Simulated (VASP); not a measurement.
# A vacancy on the Sb site in Ge2Sb2Te5, part 8 of 9

Wanted: what a vacancy on the Sb site costs in Ge2Sb2Te5 and how the lattice relaxes round it. The start is a computed cell from the Materials Project.

VASP 6.6.1, plane waves and PAW; the level of theory is named at each step.

So far. Step 7 (The defect cell, charge 1): The 6 first neighbours (Te) lie 3.11 Å from the site on average (3.00 to 3.21) in the perfect crystal and 3.19 Å on average after the relaxation (+2.7 %). Step 7 (The defect cell, charge 1): Levels at the Fermi energy are partly filled: the carrier is shared among close levels or spread over a band.

### 8. Relax the defect, with spin

This step: PBE, spin-polarised, with small moments to start from; plane waves and PAW (Te, Sb, Ge) (VASP 6.6.1).

The run without spin left next to no gap between filled and empty levels, or none was read from it, so the cell relaxes again with spin allowed, from small moments on four atoms at or near the defect.

This cell carries charge +1, set by NELECT and balanced by a uniform background.

The input, INCAR:

```
SYSTEM = Ge8Sb7Te20
PREC = Normal
ENCUT = 300
EDIFF = 1E-05
NELM = 120
ISMEAR = 0
SIGMA = 0.05
LREAL = Auto
ALGO = Fast
GGA = PE
NELECT = 186
NBANDS = 120
ISPIN = 2
MAGMOM = 0.6 0 0.6 0.6 0 0 0 0 0 0 0 0.6 0 0 0 0 0 0 0 0 0 0 0 0 0 0 0 0 0 0 0 0 0 0 0
LORBIT = 11
LWAVE = True
LCHARG = .FALSE.
NCORE = 4
LASPH = .TRUE.
IBRION = 2
NSW = 40
ISIF = 2
EDIFFG = -0.03
POTIM = 0.4
MAXMIX = 40
ISYM = 0
```

The input, POSCAR:

```
Ge8Sb7Te20
1.0
    8.5934769816      0.0000000000      0.0000000000
   -4.2967384908      7.4421693730      0.0000000000
    0.0000000000      0.0000000000     17.4865060349
Te Sb Ge
20 7 8
Direct
    0.3254866362      0.1630266985      0.4204907163
    0.3331026800      0.6668089244      0.4235668029
    0.8373262798      0.1626245863      0.4207581114
    0.8377374737      0.6754073192      0.4202923463
    0.1686804147      0.3374534498      0.5820713331
    0.1689065084      0.8316875953      0.5820393051
    0.6667898651      0.3336792943      0.5808832527
    0.6625368558      0.8315088639      0.5820659918
    0.1698780622      0.3399322526      0.1906154361
    0.1700490113      0.8298171127      0.1905926642
    0.6663041460      0.3330509795      0.1944934126
    0.6596983268      0.8299677554      0.1906679462
    0.3288071710      0.1647073726      0.7944471650
    0.3332323772      0.6668771610      0.7966305662
    0.8358310346      0.1647722923      0.7944826742
    0.8353180843      0.6710177843      0.7944588788
    0.9996498451      0.9998521016      0.9885514880
    0.9988927549      0.4995696107      0.9894337251
    0.4999742960      0.0007080644      0.9894094070
    0.5008814172      0.4997606168      0.9894038332
    0.9868757309      0.4932770045      0.3351986803
    0.5064767596      0.0131871566      0.3351302122
    0.5066709946      0.4939289933      0.3350990080
    0.9999476747      0.0000625673      0.6807026883
    0.9971200676      0.4986968363      0.6830849421
    0.5017264269      0.0033991387      0.6831314866
    0.5011499803      0.4983097308      0.6829712979
    0.3286851487      0.1640672112      0.1095229398
    0.3333197529      0.6665670769      0.1058206208
    0.8352737803      0.1642516426      0.1096790827
    0.8351963842      0.6708526882      0.1097365965
    0.1683633747      0.3369109070      0.9024272195
    0.1677676110      0.8312367092      0.9021047542
    0.6666194555      0.3330085242      0.8995584829
    0.6630863676      0.8316364574      0.9022506820
```

The input, KPOINTS:

```
Automatic mesh
0
Gamma
2 2 1
0 0 0
```

Potentials, in the order of the species: Te, Sb and Ge (PBE family, release 64).

On the command line:

```sh
mpirun -np 4 vasp_std
```

The log of the run:

```text
[... set-up lines as in an earlier step ...]
 entering main loop
       N       E                     dE             d eps       ncg     rms          rms(c)
DAV:   1     0.668364211292E+03    0.66836E+03   -0.47523E+04  1920   0.795E+02
DAV:   2    -0.663102125135E+02   -0.73467E+03   -0.70572E+03  2296   0.158E+02
DAV:   3    -0.134157148384E+03   -0.67847E+02   -0.66292E+02  2256   0.493E+01
DAV:   4    -0.136599134153E+03   -0.24420E+01   -0.24126E+01  2616   0.974E+00
DAV:   5    -0.136664046155E+03   -0.64912E-01   -0.64695E-01  2448   0.164E+00BRMIX: very serious problems
 the old and the new charge density differ
 old charge density:   187.00000 new  185.99999
    0.209E+01
RMM:   6    -0.136015959025E+03    0.64809E+00   -0.20254E+00  1921   0.197E+00    0.129E+01
RMM:   7    -0.137060638059E+03   -0.10447E+01   -0.21630E+00  1927   0.195E+00    0.570E+00
RMM:   8    -0.136027282391E+03    0.10334E+01   -0.91858E-01  1926   0.135E+00    0.133E+00
RMM:   9    -0.135985711559E+03    0.41571E-01   -0.12919E-01  1951   0.665E-01    0.802E-01
RMM:  10    -0.135985234691E+03    0.47687E-03   -0.42902E-02  2031   0.327E-01    0.520E-01
RMM:  11    -0.135990285157E+03   -0.50505E-02   -0.11010E-02  2067   0.178E-01    0.336E-01
RMM:  12    -0.135994330393E+03   -0.40452E-02   -0.42973E-03  1937   0.122E-01    0.205E-01
RMM:  13    -0.135995641692E+03   -0.13113E-02   -0.14109E-03  2009   0.698E-02    0.141E-01
RMM:  14    -0.135996380417E+03   -0.73872E-03   -0.68072E-04  1955   0.442E-02    0.102E-01
RMM:  15    -0.135997170524E+03   -0.79011E-03   -0.40563E-04  1952   0.349E-02    0.616E-02
RMM:  16    -0.135997533348E+03   -0.36282E-03   -0.31512E-04  1917   0.290E-02    0.317E-02
RMM:  17    -0.135997606093E+03   -0.72745E-04   -0.12149E-04  1792   0.177E-02    0.151E-02
RMM:  18    -0.135997622404E+03   -0.16311E-04   -0.40405E-05  1466   0.103E-02    0.695E-03
RMM:  19    -0.135997624755E+03   -0.23515E-05   -0.74460E-06  1160   0.524E-03
   1 F= -.13599762E+03 E0= -.13598402E+03  d E =-.135998E+03  mag=     0.0081
 curvature:   0.00 expect dE= 0.000E+00 dE for cont linesearch  0.000E+00
 trial: gam= 0.00000 g(F)=  0.248E-03 g(S)=  0.000E+00 ort = 0.000E+00 (trialstep = 0.100E+01)
 search vector abs. value=  0.248E-03
 reached required accuracy - stopping structural energy minimisation
 writing wavefunctions
```

The job ended after 50 s (4 MPI ranks of Intel Xeon 6975P-C (Granite Rapids), shared host; peak memory 0.96 GiB).

Parts of OUTCAR (step 8):

```text
NELECT = 186

 ion  position               nearest neighbor table
   1  0.325  0.163  0.420-  22 2.88  23 2.88
   2  0.333  0.667  0.424-  21 3.00  22 3.01  23 3.01
   3  0.837  0.163  0.421-  21 2.88  22 2.89
   4  0.838  0.675  0.420-  23 2.88  21 2.88
   5  0.169  0.337  0.582-  27 3.04  25 3.04  24 3.05
   6  0.169  0.832  0.582-  26 3.04  25 3.04  24 3.05
   7  0.667  0.334  0.581-  27 3.04  25 3.04  26 3.04
   8  0.663  0.832  0.582-  26 3.04  27 3.04  24 3.05
   9  0.170  0.340  0.191-  29 2.85  30 2.87  28 2.87  21 3.56  23 3.56
  10  0.170  0.830  0.191-  29 2.85  28 2.86  31 2.87  22 3.56  21 3.56
  11  0.666  0.333  0.194-  31 2.92  30 2.92  28 2.92  22 3.42  23 3.43  21 3.43
  12  0.660  0.830  0.191-  29 2.85  30 2.86  31 2.87  23 3.56  22 3.56
  13  0.329  0.165  0.794-  32 3.11  34 3.11  33 3.12  24 3.15  27 3.16  26 3.16
  14  0.333  0.667  0.797-  33 3.07  35 3.07  32 3.07  25 3.19  26 3.20  27 3.20
  15  0.836  0.165  0.794-  34 3.11  32 3.11  35 3.11  24 3.15  25 3.16  26 3.16
  16  0.835  0.671  0.794-  33 3.11  35 3.11  34 3.12  24 3.15  25 3.16  27 3.16
  17  1.000  1.000  0.989-  35 2.92  32 2.93  33 2.93  28 3.24  30 3.24  31 3.24
  18  0.999  0.500  0.989-  32 2.90  33 2.90  34 2.93  29 3.22  31 3.26  30 3.26
  19  0.500  0.001  0.989-  35 2.90  33 2.91  34 2.93  29 3.21  28 3.26  30 3.26
  20  0.501  0.500  0.989-  35 2.90  32 2.90  34 2.93  29 3.22  31 3.26  28 3.26
  21  0.987  0.493  0.335-   4 2.88   3 2.88   2 3.00  11 3.43   9 3.56  10 3.56
  22  0.506  0.013  0.335-   1 2.88   3 2.89   2 3.01  11 3.42  12 3.56  10 3.56
  23  0.507  0.494  0.335-   4 2.88   1 2.88   2 3.01  11 3.43  12 3.56   9 3.56
  24  1.000  0.000  0.681-   6 3.05   5 3.05   8 3.05  13 3.15  15 3.15  16 3.15
  25  0.997  0.499  0.683-   7 3.04   5 3.04   6 3.04  15 3.16  16 3.16  14 3.19
[...]
34  0.667  0.333  0.900-  19 2.93  18 2.93  20 2.93  15 3.11  13 3.11  16 3.12
  35  0.663  0.832  0.902-  20 2.90  19 2.90  17 2.92  14 3.07  16 3.11  15 3.11

 E-fermi :   4.8785

 spin component 1
 k-point     1 :       0.0000    0.0000    0.0000
  band No.  band energies     occupation
    ...
     90       4.4775      1.00000
     91       4.4788      1.00000
     92       4.7327      0.99998
     93       4.8246      0.93605
     94       4.8255      0.93310
     95       5.2521      0.00000
     96       5.9589      0.00000
     97       6.0034      0.00000
     98       6.0053      0.00000
     99       6.0519      0.00000
    ...

 k-point     2 :       0.5000    0.0000    0.0000
  band No.  band energies     occupation
    ...
     89       4.6329      1.00000
     90       4.6366      1.00000
     91       4.7272      0.99999
     92       4.8262      0.93016
     93       4.8518      0.77449
     94       5.0296      0.00001
     95       5.0884      0.00000
     96       6.1006      0.00000
     97       6.2623      0.00000
     98       6.3495      0.00000
    ...

  Total      -20.0119893    -19.9394959    -16.2369262      0.0143027     -0.0022948     -0.0006730
  in kB      -28.6701084    -28.5662509    -23.2617770      0.0204907     -0.0032876     -0.0009641
  external PRESSURE =     -26.8327121 kB  Pullay stress =       0.0000000 kB

 POSITION                                       TOTAL-FORCE (eV/Angst)
 -----------------------------------------------------------------------------------
      2.09658      1.21327      7.35291         0.000856      0.002287      0.017424
     -0.00259      4.96250      7.40670         0.006991      0.001569     -0.014070
      6.49679      1.21028      7.35759        -0.014207      0.006479      0.009454
      4.29703      5.02650      7.34944         0.000098     -0.010428      0.019197
     -0.00040      2.51139     10.17839        -0.007965      0.004774     -0.011370
     -2.12205      6.18956     10.17783        -0.004009      0.000776     -0.001444
      4.29631      2.48330     10.15762         0.000940     -0.009668     -0.014341
      2.12072      6.18823     10.17830        -0.005499     -0.003701     -0.005720
     -0.00076      2.52983      3.33320         0.002509     -0.003479      0.002717
     -2.10419      6.17564      3.33280        -0.000559      0.002313      0.008049
      4.29484      2.47862      3.40101         0.001717      0.002595      0.011114
      2.10295      6.17676      3.33412         0.000426     -0.001364      0.008911
      2.11789      1.22578     13.89211         0.001994     -0.002457      0.010212
     -0.00177      4.96301     13.93029         0.002156     -0.001978     -0.020127
      6.47471      1.22626     13.89273        -0.000739     -0.002439      0.006562
      4.29510      4.99383     13.89231        -0.001220      0.005515      0.008096
      4.29436      7.44107     17.28631         0.003076      0.005110      0.015739
      6.43744      3.71788     17.30174        -0.008499     -0.000282      0.000752
      4.29348      0.00527     17.30131         0.009324      0.006108     -0.005376
      2.15697      3.71930     17.30122        -0.001144     -0.006941      0.001323
      6.36121      3.67105      5.86145         0.006425      0.004952     -0.020381
      4.29573      0.09814      5.86026         0.001600     -0.008978     -0.010349
      2.23178      3.67590      5.85971        -0.002193      0.001161     -0.015079
      8.59276      0.00047     11.90311         0.004263     -0.004810      0.025047
[...]
-----------------------------------------------------------------------------------
    total drift:                                0.008072     -0.021127     -0.106585

  FREE ENERGIE OF THE ION-ELECTRON SYSTEM (eV)
  ---------------------------------------------------
  free  energy   TOTEN  =      -135.9976247551 eV

  energy  without entropy=     -135.9704196482  energy(sigma->0) =     -135.98402220

 magnetization (x)
# of ion       s       p       d       tot
------------------------------------------
    1        0.000   0.000   0.000   0.000
    2       -0.000   0.000  -0.000   0.000
    3        0.000   0.000   0.000   0.000
    4        0.000   0.000   0.000   0.000
    5        0.000   0.000   0.000   0.000
    6        0.000   0.000   0.000   0.000
    7        0.000   0.000   0.000   0.000
    8        0.000   0.000   0.000   0.000
    9        0.000   0.000  -0.000   0.000
   10        0.000   0.000  -0.000   0.000
   11       -0.000  -0.000  -0.000  -0.000
   12        0.000   0.000  -0.000   0.000
   13        0.000   0.000   0.000   0.000
   14       -0.000  -0.000   0.000  -0.000
   15        0.000   0.000   0.000   0.000
   16        0.000   0.000   0.000   0.000
   17       -0.000  -0.000   0.000  -0.000
   18        0.000   0.000   0.000   0.000
   19        0.000   0.000   0.000   0.000
   20        0.000   0.000   0.000   0.000
   21        0.000  -0.000   0.000  -0.000
   22        0.000  -0.000   0.000  -0.000
   23        0.000  -0.000   0.000  -0.000
[...]
--------------------------------------------------
tot          0.000   0.002   0.000   0.002

[... 6 parts as in an earlier step ...]

[... 9 further parts left out ...]
```

Hardly anything moved in the relaxation; the energy changed by under 0.2 meV an atom.

Numbers from this step:

```yaml
electronic_cycles: 19
fermi_energy: 4.878 eV
moment_of_the_cell_from_the_last_line_of_the_log: 0.0081 μB
```

The start already met the threshold, so nothing moved, which says little where the restoring forces are soft.

The 6 first neighbours (Te) lie 3.11 Å from the site on average (3.00 to 3.21) in the perfect crystal and 3.19 Å on average after the relaxation (+2.7 %).

Levels at the Fermi energy are partly filled: the carrier is shared among close levels or spread over a band.

(Continued in part 9 of 9.)

[Lines on the potential files, build, host, timing and source positions are cut from VASP's logs without a mark.]

[Logs are printed without paths, hosts, clocks, repeated set-up lines and the standing remarks that a program may print on its own settings, such as how far it seeks lower states.]

[Hosts, paths, dates, database ids (printed as entryN), source tags and the programs' standing remarks are cut or masked in the printed files.]

[In band tables of VASP the shares of atoms and orbitals are scaled to a sum of 1 inside the atoms' spheres.]

[Runs that stopped without an error message from VASP are left out.]
